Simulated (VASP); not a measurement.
# Fe2As (P4/nmm) in VASP: elastic constants with PBEsol

Aim: the elastic constants of Fe2As with PBEsol.

Program: VASP 6.6.1. These are calculated values, not measurements. Logs are shortened: lines on timing, memory, paths and dates and some standing lists are left out, and cuts for length are marked.

### 1 The cell of the first run

It takes space group P4/nmm (No. 129, tetragonal). Conventional cell: a = 3.536 Å, b = 3.536 Å, c = 5.819 Å, α = 90.00°, β = 90.00°, γ = 90.00°. Fe (site symmetry 4mm) has 5 As at 2.33 to 2.52 Å and 4 Fe at 2.60 Å within 3.1 Å. Fe (site symmetry -4m2) has 4 As at 2.37 Å and 8 Fe at 2.50 to 2.60 Å within 3.1 Å. Within 3.1 Å of As (site symmetry 4mm) lie 9 Fe at 2.33 to 2.52 Å.

### 2 Elastic constants, PBEsol, collinear spin, ferromagnetic start

INCAR reads:

```
SYSTEM = Fe2As
  PREC = Accurate
  ENCUT = 600
  EDIFF = 1E-8
  ISMEAR = 0
  SIGMA = 0.05
  LREAL = .FALSE.
  LASPH = .TRUE.
  NELM = 150
  ALGO = Normal
  ISIF = 3
  LWAVE = .FALSE.
  LCHARG = .TRUE.
  ISPIN = 2
  MAGMOM = 2.13 2.13 1.29 1.29 0 0
  LORBIT = 11
  LMAXMIX = 4
  GGA = PS
  IBRION = 6
  NFREE = 2
  POTIM = 0.015
  NSW = 1
  KPAR = 4
```

KPOINTS reads:

```
regular mesh
0
G
  4 4 4
  0 0 0
```

POSCAR reads:

```
Fe2As
1.0
    3.5356582529      0.0000000000      0.0000000000
    0.0000000000      3.5356582529      0.0000000000
    0.0000000000      0.0000000000      5.8190614162
Fe As
4 2
Direct
    0.0000000000      0.5000000000      0.6717945389
    0.5000000000      0.0000000000      0.3282054611
    0.5000000000      0.5000000000      0.0000000000
    0.0000000000      0.0000000000      0.0000000000
    0.0000000000      0.5000000000      0.2709944254
    0.5000000000      0.0000000000      0.7290055746
```

Potentials or basis: VASP PAW PBE potentials, release 64 (Fe, As).

On the command line:

```bash
cat potpaw_PBE.64/Fe/POTCAR potpaw_PBE.64/As/POTCAR > POTCAR
mpirun -np 4 vasp_std > vasp.out
```

OUTCAR:

```text
SYSTEM = Fe2As
   PREC = Accurate
   ENCUT = 600
   EDIFF = 1E-8
   ISMEAR = 0
   LREAL = .FALSE.
   LASPH = .TRUE.
   NELM = 150
   ISIF = 3
   ISPIN = 2
   LORBIT = 11
   GGA = PS
   IBRION = 6
   NFREE = 2
   POTIM = 0.015
   NSW = 1

 ion  position               nearest neighbor table
   1  0.000  0.500  0.672-   5 2.33   6 2.52   6 2.52   6 2.52   6 2.52   3 2.60   3 2.60   4 2.60
                             4 2.60
   2  0.500  0.000  0.328-   6 2.33   5 2.52   5 2.52   5 2.52   5 2.52   3 2.60   4 2.60   4 2.60
                             3 2.60
   3  0.500  0.500  0.000-   5 2.37   6 2.37   6 2.37   5 2.37   4 2.50   4 2.50   4 2.50   4 2.50
                             1 2.60   2 2.60   2 2.60   1 2.60
   4  0.000  0.000  0.000-   5 2.37   6 2.37   5 2.37   6 2.37   3 2.50   3 2.50   3 2.50   3 2.50
                             2 2.60   1 2.60   2 2.60   1 2.60
   5  0.000  0.500  0.271-   1 2.33   3 2.37   4 2.37   4 2.37   3 2.37   2 2.52   2 2.52   2 2.52
                             2 2.52
   6  0.500  0.000  0.729-   2 2.33   3 2.37   4 2.37   3 2.37   4 2.37   1 2.52   1 2.52   1 2.52
                             1 2.52

  LATTYP: Found a simple tetragonal cell.
 ALAT       =     3.5356582529
 C/A-ratio  =     1.6458212304

  Lattice vectors:

 A1 = (   3.5356582529,   0.0000000000,   0.0000000000)
 A2 = (   0.0000000000,   3.5356582529,   0.0000000000)
 A3 = (   0.0000000000,   0.0000000000,   5.8190614162)

Analysis of symmetry for initial positions (statically):
=====================================================================
 Subroutine PRICEL returns:
 Original cell was already a primitive cell.

 Routine SETGRP: Setting up the symmetry group for a
 simple tetragonal supercell.

 Subroutine GETGRP returns: Found 16 space group operations
 (whereof  8 operations were pure point group operations)
 out of a pool of 16 trial point group operations.

The static configuration has the point symmetry D_2d.
 The point group associated with its full space group is D_4h.

Analysis of symmetry for dynamics (positions and initial velocities):
=====================================================================
 Subroutine PRICEL returns:
 Original cell was already a primitive cell.

 Routine SETGRP: Setting up the symmetry group for a
 simple tetragonal supercell.

 Subroutine GETGRP returns: Found 16 space group operations
 (whereof  8 operations were pure point group operations)
 out of a pool of 16 trial point group operations.

The dynamic configuration has the point symmetry D_2d.
 The point group associated with its full space group is D_4h.

Analysis of structural, dynamic, and magnetic symmetry:
=====================================================================
 Subroutine PRICEL returns:
 Original cell was already a primitive cell.

 Routine SETGRP: Setting up the symmetry group for a
 simple tetragonal supercell.

 Subroutine GETGRP returns: Found 16 space group operations
 (whereof  8 operations were pure point group operations)
 out of a pool of 16 trial point group operations.

The overall configuration has the point symmetry D_2d.
 The point group associated with its full space group is D_4h.

 Subroutine INISYM returns: Found 16 space group operations
 (whereof  8 operations are pure point group operations),
 and found     1 'primitive' translations

[... 152 lines left out ...]
  Total        0.2786035      0.2786035      0.4559381      0.0000000     -0.0000000      0.0000000
  in kB        6.1362583      6.1362583     10.0420643      0.0000000     -0.0000000      0.0000000
  external PRESSURE =       7.4381936 kB  Pullay stress =       0.0000000 kB
[... 101 lines left out ...]
  FREE ENERGIE OF THE ION-ELECTRON SYSTEM (eV)
  ---------------------------------------------------
  free  energy   TOTEN  =       -46.6911170183 eV

  energy  without entropy=      -46.6860033590  energy(sigma->0) =      -46.68856019

[... ionic steps 4 to 22 ...]

--------------------------------------- Ionic step       23  -------------------------------------------

 number of electron      41.9999998 magnetization       6.0962363

------------------------ aborting loop because EDIFF is reached ----------------------------------------
[... 75 lines left out ...]
--------------------------------------- Ionic step       25  -------------------------------------------

 number of electron      41.9999999 magnetization       6.0876448

 Free energy of the ion-electron system (eV)
  ---------------------------------------------------
  ext. energy  EPLUGINS =         0.00000000
  ---------------------------------------------------
  free energy    TOTEN  =       -46.70741548 eV

  energy without entropy =      -46.70216654  energy(sigma->0) =      -46.70479101

 E-fermi :   7.6426     XC(G=0): -12.8381

 val. band max:        7.6316367932   @ k =   0.0000   0.0000   0.5000
 cond. band min:       7.6486263375   @ k =   0.5000   0.5000   0.5000
 fundamental gap:      0.0169895443
 Fermi energy:         7.6426446524

 spin component 1

 k-point     1 :       0.0000    0.0000    0.0000
  band No.  band energies     occupation
      1      -6.6626      1.00000
      2      -4.7539      1.00000
      3       0.1883      1.00000
      4       2.5204      1.00000
      5       2.9164      1.00000
      6       2.9164      1.00000
[... 547 lines left out ...]
     27       8.5767      0.00000
     28       8.5767      0.00000
 Fermi energy:         7.6426446524

 spin component 2

 k-point     1 :       0.0000    0.0000    0.0000
  band No.  band energies     occupation
      1      -6.6502      1.00000
      2      -4.7426      1.00000
      3       0.3323      1.00000
      4       3.2139      1.00000
      5       3.5556      1.00000
      6       3.5556      1.00000
[... 580 lines left out ...]
  FREE ENERGIE OF THE ION-ELECTRON SYSTEM (eV)
  ---------------------------------------------------
  free  energy   TOTEN  =       -46.7074154846 eV

  energy  without entropy=      -46.7021665385  energy(sigma->0) =      -46.70479101

 INTERNAL STRAIN TENSORS FROM STRAINED CELLS
 ============================================

 INTERNAL STRAIN TENSOR FOR ION    1 for displacements in x,y,z  (eV/Angst):
          X           Y           Z          XY          YZ          ZX
  --------------------------------------------------------------------------------
  x     0.00000     0.00000     0.00000     0.00000     0.00000     3.52556
  y     0.00000     0.00000     0.00000     0.00000     3.52528     0.00000
  z     6.39516     6.39487    -3.90533    -0.00014     0.00166     0.00072

 INTERNAL STRAIN TENSORS FROM DISPLACED ATOMS
 ============================================

 INTERNAL STRAIN TENSOR FOR ION    1 for displacements in x,y,z  (eV/Angst):
          X           Y           Z          XY          YZ          ZX
  --------------------------------------------------------------------------------
  x     0.00000     0.00000     0.00000     0.00000     0.00000     3.51435
  y     0.00000     0.00000     0.00000     0.00000     3.51435     0.00000
  z     6.56772     6.56772    -3.36647     0.00000     0.00000     0.00000

 INTERNAL STRAIN TENSOR FOR ION    6 for displacements in x,y,z  (eV/Angst):
          X           Y           Z          XY          YZ          ZX
  --------------------------------------------------------------------------------
  x     0.00000     0.00000     0.00000     0.00000     0.00000     6.08661
  y     0.00000     0.00000     0.00000     0.00000     6.08661     0.00000
  z    10.00066    10.00066    -2.12878     0.00000     0.00000     0.00000

 Eigenvectors and eigenvalues of the dynamical matrix
 ----------------------------------------------------

   1 f  =    9.827063 THz    61.745257 2PiTHz  327.795532 cm-1    40.641448 meV
             X         Y         Z           dx          dy          dz
      0.000000  1.767829  3.909214    -0.021924    0.138753   -0.000000
      1.767829  0.000000  1.909848     0.021924   -0.138753   -0.000000
      1.767829  1.767829  0.000000     0.099464    0.629488    0.000000
      0.000000  0.000000  0.000000    -0.099464   -0.629488   -0.000000
      0.000000  1.767829  1.576933    -0.042490    0.268911    0.000000
      1.767829  0.000000  4.242128     0.042490   -0.268911    0.000000
[... 145 lines left out ...]
  18 f/i=    0.001404 THz     0.008821 2PiTHz    0.046828 cm-1     0.005806 meV
             X         Y         Z           dx          dy          dz
      0.000000  1.767829  3.909214    -0.328755    0.204183    0.000000
      1.767829  0.000000  1.909848    -0.328755    0.204183    0.000000
      1.767829  1.767829  0.000000    -0.328512    0.204032    0.000000
      0.000000  0.000000  0.000000    -0.328512    0.204032    0.000000
      0.000000  1.767829  1.576933    -0.380549    0.236351    0.000000
      1.767829  0.000000  4.242128    -0.380549    0.236351    0.000000

--------------------------------------------------------------------------------------------------------

 ELASTIC MODULI CONTR FROM IONIC RELAXATION (kBar)
 Direction    XX          YY          ZZ          XY          YZ          ZX
 --------------------------------------------------------------------------------
 XX        -371.6875   -370.1025    111.9048      0.0000     -0.0000     -0.0000
 YY        -370.1025   -371.6875    111.9048      0.0000     -0.0000     -0.0000
 ZZ         111.9048    111.9048    -54.4011      0.0000      0.0000      0.0000
 XY           0.0000      0.0000      0.0000      0.0000      0.0000      0.0000
 YZ          -0.0000     -0.0000      0.0000      0.0000   -452.8074     -0.0000
 ZX          -0.0000     -0.0000      0.0000      0.0000     -0.0000   -452.8074
 --------------------------------------------------------------------------------

 TOTAL ELASTIC MODULI (kBar)
 Direction    XX          YY          ZZ          XY          YZ          ZX
 --------------------------------------------------------------------------------
 XX        2276.2758   1555.6309   1603.0038      0.0000     -0.0000     -0.0000
 YY        1555.6309   2276.2758   1603.0038      0.0000     -0.0000     -0.0000
 ZZ        1603.0038   1603.0038   4025.1577      0.0000      0.0000      0.0000
 XY           0.0000      0.0000      0.0000    867.6486      0.0000      0.0000
 YZ          -0.0000     -0.0000      0.0000      0.0000    592.8990     -0.0000
 ZX          -0.0000     -0.0000      0.0000      0.0000     -0.0000    592.8987
 --------------------------------------------------------------------------------

 total charge

# of ion       s       p       d       tot
------------------------------------------
    1        0.386   0.450   6.412   7.249
    2        0.386   0.450   6.412   7.249
    3        0.449   0.631   6.523   7.603
    4        0.449   0.631   6.523   7.603
    5        1.181   1.597   0.140   2.918
    6        1.181   1.597   0.140   2.918
--------------------------------------------------
tot          4.032   5.357  26.151  35.539

 magnetization (x)

# of ion       s       p       d       tot
------------------------------------------
    1        0.012   0.001   1.965   1.978
    2        0.012   0.001   1.965   1.978
    3       -0.002  -0.005   1.153   1.146
    4       -0.002  -0.005   1.153   1.146
    5        0.004  -0.067  -0.003  -0.066
    6        0.004  -0.067  -0.003  -0.066
--------------------------------------------------
tot          0.028  -0.143   6.230   6.115
```

Wall time 15 min (4 MPI ranks of Intel Xeon Platinum 8259CL at 2.50GHz (Skylake/Cascade Lake), shared host); peak memory 0.44 GiB.

What came out:

* Net moment: 6.09 μB per cell
* Site moments: Fe +1.98, +1.15; As -0.07 μB
* Valence electrons inside the program's atomic spheres: Fe 7.25, 7.60; As 2.92
* Voigt bulk modulus: 201 GPa
* Highest phonon frequency at Γ, LO-TO splitting left out: 328 cm⁻¹

Phonon frequencies in cm⁻¹ (negative: imaginary):
```
              q point                                                        frequencies
(0.000, 0.000, 0.000)  0 0 0 130 130 147 147 159 193 193 241 241 242 256 263 323 328 328
```

Elastic tensor in Voigt notation (GPa, in the Cartesian axes of the cell as first typed):
```
228 156 160   0   0   0
156 228 160   0   0   0
160 160 403   0   0   0
  0   0   0  59   0   0
  0   0   0   0  59   0
  0   0   0   0   0  87
```

Clamped-ion elastic tensor (GPa):
```
265 193 149   0   0   0
193 265 149   0   0   0
149 149 408   0   0   0
  0   0   0 105   0   0
  0   0   0   0 105   0
  0   0   0   0   0  87
```

Caveat: the k points lie up to 0.44 Å⁻¹ apart; the PAW data sets were made with another functional, which shifts forces and pressure a little; only a ferromagnetic start was run, and an antiferromagnetic order may lie lower in energy.
